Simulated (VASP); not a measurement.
# A VASP study of MgH2 (PBEsol + D3(BJ)): structure first, properties next, part 4 of 5

What structure does MgH2 take at this level, and what are its properties? The start is a cell from a database of measured crystal structures.

VASP 6.6.1; PBEsol with D3(BJ); plane waves and PAW (Mg, H).

So far, gap on the k-mesh (eV): step 2 (full relaxation (PBEsol + D3(BJ))) 3.79; step 3 (second relaxation) 3.73; step 6 (density of states (PBEsol + D3(BJ))) 3.53. The relaxed cell has a = 4.400, c = 2.976 Å (conventional setting).

## (7) Electric field gradients (PBEsol + D3(BJ))

Field gradients probe how far the charge around each nucleus departs from cubic symmetry; LASPH keeps the non-spherical terms inside the spheres.

File INCAR:

```
SYSTEM = MgH2
PREC = Accurate
ENCUT = 400
EDIFF = 1E-07
NELM = 100
ISMEAR = 0
SIGMA = 0.05
LREAL = .FALSE.
ALGO = Normal
GGA = PS
IVDW = 12
NBANDS = 10
LORBIT = 11
LWAVE = .FALSE.
LCHARG = .FALSE.
KPAR = 4
LEFG = .TRUE.
LASPH = .TRUE.
```

File POSCAR:

```
MgH2
1.0
    4.4002667673      0.0000000000      0.0000000000
    0.0000000000      4.4002667673      0.0000000000
    0.0000000000      0.0000000000      2.9760362952
Mg H
2 4
Direct
    0.0000000000      0.0000000000      0.0000000000
    0.5000000000      0.5000000000      0.5000000000
    0.3042866057      0.3042866057      0.0000000000
    0.1957133943      0.8042866057      0.5000000000
    0.6957133943      0.6957133943      0.0000000000
    0.8042866057      0.1957133943      0.5000000000
```

File KPOINTS:

```
Automatic mesh
0
Gamma
5 5 7
0 0 0
```

The projector-augmented-wave data sets are Mg and H (PBE family, release 64).

The run is started by

```console
> mpirun -np 4 vasp_std
```

Log:

```text
[... set-up lines as in an earlier step ...]
 entering main loop
       N       E                     dE             d eps       ncg     rms          rms(c)
[... 2 cycles as in an earlier step ...]
DAV:   3    -0.188675546337E+02   -0.57656E+00   -0.57593E+00   600   0.154E+01
[... 1 cycle as in an earlier step ...]
DAV:   5    -0.188693345814E+02   -0.13676E-04   -0.13676E-04   580   0.788E-02    0.619E+00
DAV:   6    -0.180161882476E+02    0.85315E+00   -0.58822E-01   514   0.379E+00    0.321E+00
DAV:   7    -0.177070369138E+02    0.30915E+00   -0.79560E-01   528   0.474E+00    0.462E-01
DAV:   8    -0.177114873990E+02   -0.44505E-02   -0.14161E-02   514   0.780E-01    0.918E-02
DAV:   9    -0.177112654515E+02    0.22195E-03   -0.53677E-04   612   0.129E-01    0.158E-02
DAV:  10    -0.177112728524E+02   -0.74009E-05   -0.23559E-05   542   0.337E-02    0.113E-02
DAV:  11    -0.177112710982E+02    0.17542E-05   -0.61731E-06   538   0.111E-02    0.146E-03
DAV:  12    -0.177112710371E+02    0.61093E-07   -0.15626E-07   438   0.263E-03
ion   1
     0.0000000     0.3292053     0.0000000     0.4523943     0.0000000     0.0000000
     0.0000337     0.3292053     0.0000000     0.4523943     0.0000000     0.0000000
     0.0000464     0.3292053     0.0000000     0.4523943     0.0000000     0.0000000
     0.0000638     0.3292053     0.0000000     0.4523943     0.0000000     0.0000000
     0.0000879     0.3292053     0.0000000     0.4523943     0.0000000     0.0000000

     0.0000000     3.8271824     0.0000000     4.3861907     0.0000000     0.0000000
     0.0000337     3.8271785     0.0000000     4.3861862     0.0000000     0.0000000
     0.0000464     3.8271760     0.0000000     4.3861833     0.0000000     0.0000000
     0.0000638     3.8271717     0.0000000     4.3861785     0.0000000     0.0000000
     0.0000879     3.8271647     0.0000000     4.3861704     0.0000000     0.0000000

ion   2
     0.0000000    -0.3292053     0.0000000     0.4523943     0.0000000     0.0000000
     0.0000337    -0.3292053     0.0000000     0.4523943     0.0000000     0.0000000
     0.0000464    -0.3292053     0.0000000     0.4523943     0.0000000     0.0000000
     0.0000638    -0.3292053     0.0000000     0.4523943     0.0000000     0.0000000
     0.0000879    -0.3292053     0.0000000     0.4523943     0.0000000     0.0000000

     0.0000000    -3.8271824     0.0000000     4.3861907     0.0000000     0.0000000
     0.0000337    -3.8271785     0.0000000     4.3861862     0.0000000     0.0000000
     0.0000464    -3.8271760     0.0000000     4.3861833     0.0000000     0.0000000
     0.0000638    -3.8271717     0.0000000     4.3861785     0.0000000     0.0000000
     0.0000879    -3.8271647     0.0000000     4.3861704     0.0000000     0.0000000

ion   3
     0.0000000     0.0643708    -0.0000000    -0.0281753    -0.0000000     0.0000000
     0.0000116     0.0643708    -0.0000000    -0.0281753    -0.0000000     0.0000000
     0.0000158     0.0643708    -0.0000000    -0.0281753    -0.0000000     0.0000000
     0.0000215     0.0643708    -0.0000000    -0.0281753    -0.0000000     0.0000000
     0.0000293     0.0643708    -0.0000000    -0.0281753    -0.0000000     0.0000000

     0.0000000     0.0673360    -0.0000000    -0.0294732    -0.0000000     0.0000000
     0.0000116     0.0673360    -0.0000000    -0.0294732    -0.0000000     0.0000000
     0.0000158     0.0673360    -0.0000000    -0.0294732    -0.0000000     0.0000000
     0.0000215     0.0673360    -0.0000000    -0.0294732    -0.0000000     0.0000000
     0.0000293     0.0673360    -0.0000000    -0.0294732    -0.0000000     0.0000000

ion   4
     0.0000000    -0.0643708     0.0000000    -0.0281753    -0.0000000    -0.0000000
     0.0000116    -0.0643708     0.0000000    -0.0281753    -0.0000000    -0.0000000
     0.0000158    -0.0643708     0.0000000    -0.0281753    -0.0000000    -0.0000000
     0.0000215    -0.0643708     0.0000000    -0.0281753    -0.0000000    -0.0000000
     0.0000293    -0.0643708     0.0000000    -0.0281753    -0.0000000    -0.0000000

     0.0000000    -0.0673360     0.0000000    -0.0294732    -0.0000000    -0.0000000
     0.0000116    -0.0673360     0.0000000    -0.0294732    -0.0000000    -0.0000000
     0.0000158    -0.0673360     0.0000000    -0.0294732    -0.0000000    -0.0000000
     0.0000215    -0.0673360     0.0000000    -0.0294732    -0.0000000    -0.0000000
     0.0000293    -0.0673360     0.0000000    -0.0294732    -0.0000000    -0.0000000

ion   5
     0.0000000     0.0643708    -0.0000000    -0.0281753    -0.0000000     0.0000000
     0.0000116     0.0643708    -0.0000000    -0.0281753    -0.0000000     0.0000000
     0.0000158     0.0643708    -0.0000000    -0.0281753    -0.0000000     0.0000000
     0.0000215     0.0643708    -0.0000000    -0.0281753    -0.0000000     0.0000000
     0.0000293     0.0643708    -0.0000000    -0.0281753    -0.0000000     0.0000000

     0.0000000     0.0673360    -0.0000000    -0.0294732    -0.0000000     0.0000000
     0.0000116     0.0673360    -0.0000000    -0.0294732    -0.0000000     0.0000000
     0.0000158     0.0673360    -0.0000000    -0.0294732    -0.0000000     0.0000000
     0.0000215     0.0673360    -0.0000000    -0.0294732    -0.0000000     0.0000000
     0.0000293     0.0673360    -0.0000000    -0.0294732    -0.0000000     0.0000000

ion   6
     0.0000000    -0.0643708     0.0000000    -0.0281753    -0.0000000    -0.0000000
     0.0000116    -0.0643708     0.0000000    -0.0281753    -0.0000000    -0.0000000
     0.0000158    -0.0643708     0.0000000    -0.0281753    -0.0000000    -0.0000000
     0.0000215    -0.0643708     0.0000000    -0.0281753    -0.0000000    -0.0000000
     0.0000293    -0.0643708     0.0000000    -0.0281753    -0.0000000    -0.0000000

     0.0000000    -0.0673360     0.0000000    -0.0294732    -0.0000000    -0.0000000
     0.0000116    -0.0673360     0.0000000    -0.0294732    -0.0000000    -0.0000000
     0.0000158    -0.0673360     0.0000000    -0.0294732    -0.0000000    -0.0000000
     0.0000215    -0.0673360     0.0000000    -0.0294732    -0.0000000    -0.0000000
     0.0000293    -0.0673360     0.0000000    -0.0294732    -0.0000000    -0.0000000

   1 F= -.18407126E+02 E0= -.18407126E+02  d E =-.634310E-15
```

Run time: 4.8 s. Hardware: 4 MPI ranks of Intel Xeon Platinum 8259CL at 2.50GHz (Skylake/Cascade Lake), shared host; peak memory 0.6 GiB; 17 s of CPU time.

OUTCAR, selected parts (step 7):

```text
   NELECT =       8.0000    total number of electrons

 E-fermi :  -0.0213

 k-point     1 :       0.0000    0.0000    0.0000
  band No.  band energies     occupation
      1      -7.1494      2.00000
      2      -1.8022      2.00000
      3      -1.8022      2.00000
      4      -0.6862      2.00000
      5       4.1100      0.00000
      6       4.9001      0.00000
      7       9.1086      0.00000
      8       9.1086      0.00000
      9      10.7820      0.00000
    ...

 Edisp (eV)   -0.69585

  Total      -0.05464    -0.05464    -0.00287     0.00000     0.00000     0.00000
  in kB      -1.51913    -1.51913    -0.07971     0.00000     0.00000     0.00000
  external pressure =       -1.04 kB  Pullay stress =        0.00 kB

 POSITION                                       TOTAL-FORCE (eV/Angst)
 -----------------------------------------------------------------------------------
      0.00000      0.00000      0.00000         0.000000      0.000000      0.000000
      2.20013      2.20013      1.48802         0.000000      0.000000      0.000000
      1.33894      1.33894      0.00000         0.006098      0.006098     -0.000000
      0.86119      3.53908      1.48802        -0.006098      0.006098     -0.000000
      3.06132      3.06132      0.00000        -0.006098     -0.006098      0.000000
      3.53908      0.86119      1.48802         0.006098     -0.006098      0.000000
 -----------------------------------------------------------------------------------
    total drift:                               -0.000000     -0.000000      0.000000

  FREE ENERGIE OF THE ION-ELECTRON SYSTEM (eV)
  ---------------------------------------------------
  free  energy   TOTEN  =       -18.4071257642 eV

  energy  without entropy=      -18.4071257642  energy(sigma->0) =      -18.40712576

 Electric field gradients after diagonalization (V/A^2)
 (convention: |V_zz| > |V_xx| > |V_yy|)
----------------------------------------------------------------------
 ion       V_xx      V_yy      V_zz     asymmetry (V_yy - V_xx)/ V_zz
----------------------------------------------------------------------
   1      -5.348    -1.553     6.902       0.550
   2      -5.348    -1.553     6.902       0.550
   3       4.798     1.135    -5.933       0.617
   4       4.798     1.135    -5.933       0.617
   5       4.798     1.135    -5.933       0.617
   6       4.798     1.135    -5.933       0.617
----------------------------------------------------------------------

[... 9 parts as in an earlier step ...]

[... 8 further parts left out ...]
```

Numbers from this step:

```yaml
bands: 10
irreducible_k_points: 24
fermi_energy: -0.0213 eV
pressure: -0.1039 GPa
valence_top_at_k: 0.2, 0, 0
conduction_bottom_at_k: 0.4, 0.4, 0.4286
least_direct_gap_at_k: 0.2, 0, 0
gap_on_the_k_mesh: 3.728 eV
least_direct_gap_on_the_k_mesh: 4.662 eV
```

Electric field gradients, by row:

```
atom  Vxx (V/Å²)  Vyy (V/Å²)  Vzz (V/Å²)  asymmetry
 Mg1      -5.348      -1.553       6.902       0.55
 Mg2      -5.348      -1.553       6.902       0.55
  H3       4.798       1.135      -5.933      0.617
  H4       4.798       1.135      -5.933      0.617
  H5       4.798       1.135      -5.933      0.617
  H6       4.798       1.135      -5.933      0.617
```

The largest gradient, 6.90 V/Å², sits on Mg1 and like sites; times the quadrupole moment of a nucleus that has one, it gives the coupling that NMR and NQR see.

## (8) Independent-particle dielectric function (PBEsol + D3(BJ))

LOPTICS sums transitions from filled to empty bands. The mesh is finer than in the run before. NBANDS is raised for it.

File INCAR:

```
SYSTEM = MgH2
PREC = Accurate
ENCUT = 400
EDIFF = 1E-06
NELM = 100
ISMEAR = 0
SIGMA = 0.05
LREAL = .FALSE.
ALGO = Normal
GGA = PS
IVDW = 12
NBANDS = 52
LORBIT = 11
LWAVE = .FALSE.
LCHARG = .FALSE.
KPAR = 4
LOPTICS = .TRUE.
NEDOS = 1500
CSHIFT = 0.1
```

POSCAR is that of step 7.

File KPOINTS:

```
Automatic mesh
0
Gamma
7 7 10
0 0 0
```

The run is started by

```console
> mpirun -np 4 vasp_std
```

Log:

```text
[... set-up lines as in an earlier step ...]
 entering main loop
       N       E                     dE             d eps       ncg     rms          rms(c)
DAV:   1     0.372841684227E+01    0.37284E+01   -0.19868E+03  6304   0.936E+01
DAV:   2    -0.182203689349E+02   -0.21949E+02   -0.20941E+02  7764   0.322E+01
DAV:   3    -0.188679006558E+02   -0.64753E+00   -0.64250E+00  7488   0.445E+00
DAV:   4    -0.188694152691E+02   -0.15146E-02   -0.15144E-02  7476   0.203E-01
DAV:   5    -0.188694210692E+02   -0.58000E-05   -0.57999E-05  7472   0.128E-02    0.619E+00
DAV:   6    -0.180157955666E+02    0.85363E+00   -0.22727E-01  7320   0.728E-01    0.321E+00
DAV:   7    -0.177069801526E+02    0.30882E+00   -0.36067E-01  7612   0.967E-01    0.488E-01
DAV:   8    -0.177120215219E+02   -0.50414E-02   -0.14520E-02  7592   0.179E-01    0.195E-01
DAV:   9    -0.177114806742E+02    0.54085E-03   -0.63155E-04  7484   0.330E-02    0.196E-02
DAV:  10    -0.177114858526E+02   -0.51783E-05   -0.25097E-05  7952   0.852E-03    0.608E-03
DAV:  11    -0.177114855332E+02    0.31934E-06   -0.46344E-07  6844   0.102E-03
   1 F= -.18407340E+02 E0= -.18407340E+02  d E =-.445778E-11
 optical routines
 imaginary and real dielectric function
 recalculating local potential from charge density
 direction            1
 direction            2
 direction            3
```

It took 22 s on 4 MPI ranks; peak memory 0.93 GiB; 84 s of CPU time.

From OUTCAR (step 8):

```text
   k-points           NKPTS =     60   k-points in BZ     NKDIM =     60   number of bands    NBANDS=     52

   NELECT =       8.0000    total number of electrons

 E-fermi :  -0.0139

 k-point     1 :       0.0000    0.0000    0.0000
  band No.  band energies     occupation
      1      -7.1495      2.00000
      2      -1.8023      2.00000
      3      -1.8023      2.00000
      4      -0.6864      2.00000
      5       4.1100      0.00000
      6       4.8998      0.00000
      7       9.1086      0.00000
      8       9.1086      0.00000
      9      10.7816      0.00000
    ...

 Edisp (eV)   -0.69585

  Total      -0.05574    -0.05574    -0.00221     0.00000     0.00000     0.00000
  in kB      -1.54982    -1.54982    -0.06146     0.00000     0.00000     0.00000
  external pressure =       -1.05 kB  Pullay stress =        0.00 kB

 POSITION                                       TOTAL-FORCE (eV/Angst)
 -----------------------------------------------------------------------------------
      0.00000      0.00000      0.00000         0.000000     -0.000000     -0.000000
      2.20013      2.20013      1.48802         0.000000     -0.000000     -0.000000
      1.33894      1.33894      0.00000         0.006103      0.006103     -0.000000
      0.86119      3.53908      1.48802        -0.006103      0.006103     -0.000000
      3.06132      3.06132      0.00000        -0.006103     -0.006103      0.000000
      3.53908      0.86119      1.48802         0.006103     -0.006103     -0.000000
 -----------------------------------------------------------------------------------
    total drift:                               -0.000000     -0.000000      0.000000

  FREE ENERGIE OF THE ION-ELECTRON SYSTEM (eV)
  ---------------------------------------------------
  free  energy   TOTEN  =       -18.4073402603 eV

  energy  without entropy=      -18.4073402603  energy(sigma->0) =      -18.40734026

 plasma frequency squared (from intraband transitions) (eV^2)
  --------------------------------------------------------------------------------------
       0.000       0.000       0.000
       0.000       0.000       0.000
       0.000       0.000       0.000

[... 9 parts as in an earlier step ...]

[... 7 further parts left out ...]
```

These are independent-particle spectra without excitons or local fields, and fine structure depends on the mesh and on CSHIFT.

This step gave:

```yaml
scf_cycles: 11
bands: 52
irreducible_k_points: 60
fermi_energy: -0.0139 eV
pressure: -0.1054 GPa
valence_top_at_k: 0.1429, 0.1429, 0
conduction_bottom_at_k: 0.4286, 0.4286, 0.5
least_direct_gap_at_k: 0.2857, 0.2857, 0.5
gap_on_the_k_mesh: 3.527 eV
least_direct_gap_on_the_k_mesh: 4.593 eV
```

The imaginary dielectric function has structure finer than the step of the table below, so its rows give means over 0.5 eV, whole bins alone (the curve runs from 0 to 25.0 eV). Peaks (eV: height): xx 6.13: 12.8, 6.91: 9.66; zz 5.82: 13.1, 7.18: 7.28.

Imaginary dielectric function against photon energy; means over each step:

```
photon energy (eV)       xx       zz
               0.5  0.00796  0.00814
               1.0   0.0167   0.0171
               1.5   0.0269   0.0275
               2.0   0.0401   0.0409
               2.5   0.0587   0.0597
               3.0   0.0871   0.0882
               3.5    0.139    0.139
               4.0    0.262    0.247
               4.5     1.10    0.711
               5.0     4.19     4.67
               5.5     8.92     10.1
               6.0     12.0     11.9
               6.5     7.69     7.68
               7.0     8.17     6.33
               7.5     5.06     6.72
               8.0     3.63     4.47
               8.5     3.07     2.99
               9.0     2.00     2.35
               9.5     2.36     2.06
              10.0     1.76     1.52
              10.5     1.47     1.35
              11.0    0.951    0.909
              11.5    0.936     1.01
              12.0    0.813    0.840
              12.5    0.564    0.631
              13.0    0.505    0.581
              13.5    0.498    0.457
              14.0    0.449    0.381
              14.5    0.322    0.378
              15.0    0.362    0.346
              15.5    0.331    0.361
              16.0    0.253    0.250
              16.5    0.217    0.207
              17.0    0.223    0.216
              17.5    0.150    0.192
              18.0    0.155    0.215
              18.5    0.130    0.169
              19.0    0.157    0.176
              19.5    0.177    0.156
              20.0    0.116    0.119
              20.5    0.113    0.118
              21.0    0.107    0.108
              21.5   0.1000    0.102
              22.0   0.0967   0.0931
              22.5   0.0960   0.0884
              23.0   0.0980   0.0929
              23.5   0.0830   0.0899
              24.0   0.0738   0.0720
              24.5   0.0660   0.0646
```

Table of real dielectric function by photon energy:

```
photon energy (eV)       xx      zz
               0.0     4.24    4.31
               0.5     4.26    4.33
               1.0     4.32    4.40
               1.5     4.43    4.51
               2.0     4.60    4.67
               2.5     4.84    4.92
               3.0     5.19    5.28
               3.5     5.73    5.82
               4.0     6.64    6.72
               4.5     8.61    8.53
               5.0     10.9    12.0
               5.5     8.36    9.08
               6.0     3.82    1.69
               6.5    0.809   -1.81
               7.0    -2.87   0.824
               7.5    -2.14   -1.66
               8.0    -2.19   -3.11
               8.5    -2.55   -2.36
               9.0   -0.955   -1.92
               9.5    -1.30   -1.82
              10.0    -1.47   -1.51
              10.5    -1.16   -1.20
              11.0   -0.860  -0.790
              11.5   -0.759  -0.772
              12.0   -0.498  -0.557
              12.5   -0.445  -0.517
              13.0   -0.248  -0.307
              13.5   -0.152  -0.270
              14.0   -0.124  -0.102
              14.5  -0.0441  0.0416
              15.0    0.156   0.102
              15.5   0.0642   0.110
              16.0    0.149   0.151
              16.5    0.228   0.209
              17.0    0.264   0.309
              17.5    0.300   0.349
              18.0    0.379   0.339
              18.5    0.413   0.382
              19.0    0.481   0.388
              19.5    0.449   0.416
              20.0    0.487   0.457
              20.5    0.505   0.485
              21.0    0.549   0.544
              21.5    0.563   0.542
              22.0    0.578   0.565
              22.5    0.604   0.587
              23.0    0.618   0.605
              23.5    0.623   0.599
              24.0    0.641   0.625
              24.5    0.665   0.638
```

This mesh misses the point of the least direct gap (4.52 eV in the band run), so the true onset lies lower. The mean of ε2 over directions passes 5 % of its top at 4.51 eV, against a least direct gap of 4.59 eV on this mesh; what lies under the gap is the tail of the broadening by CSHIFT. The indirect gap (3.51 eV in the band run) doesn't show, since phonons are left out.

[end of part 4 of 5]

[Lines on the potential files, build, host, timing and source positions are cut from VASP's logs without a mark.]

[Logs are printed without paths, hosts, clocks, repeated set-up lines and the standing remarks that a program may print on its own settings, such as how far it seeks lower states.]

[Hosts, paths, dates, database ids (printed as entryN), source tags and the programs' standing remarks are cut or masked in the printed files.]

[A measured line is paired with the nearest computed mode of its activity, which favours agreement.]

[In band tables of VASP the shares of atoms and orbitals are scaled to a sum of 1 inside the atoms' spheres.]
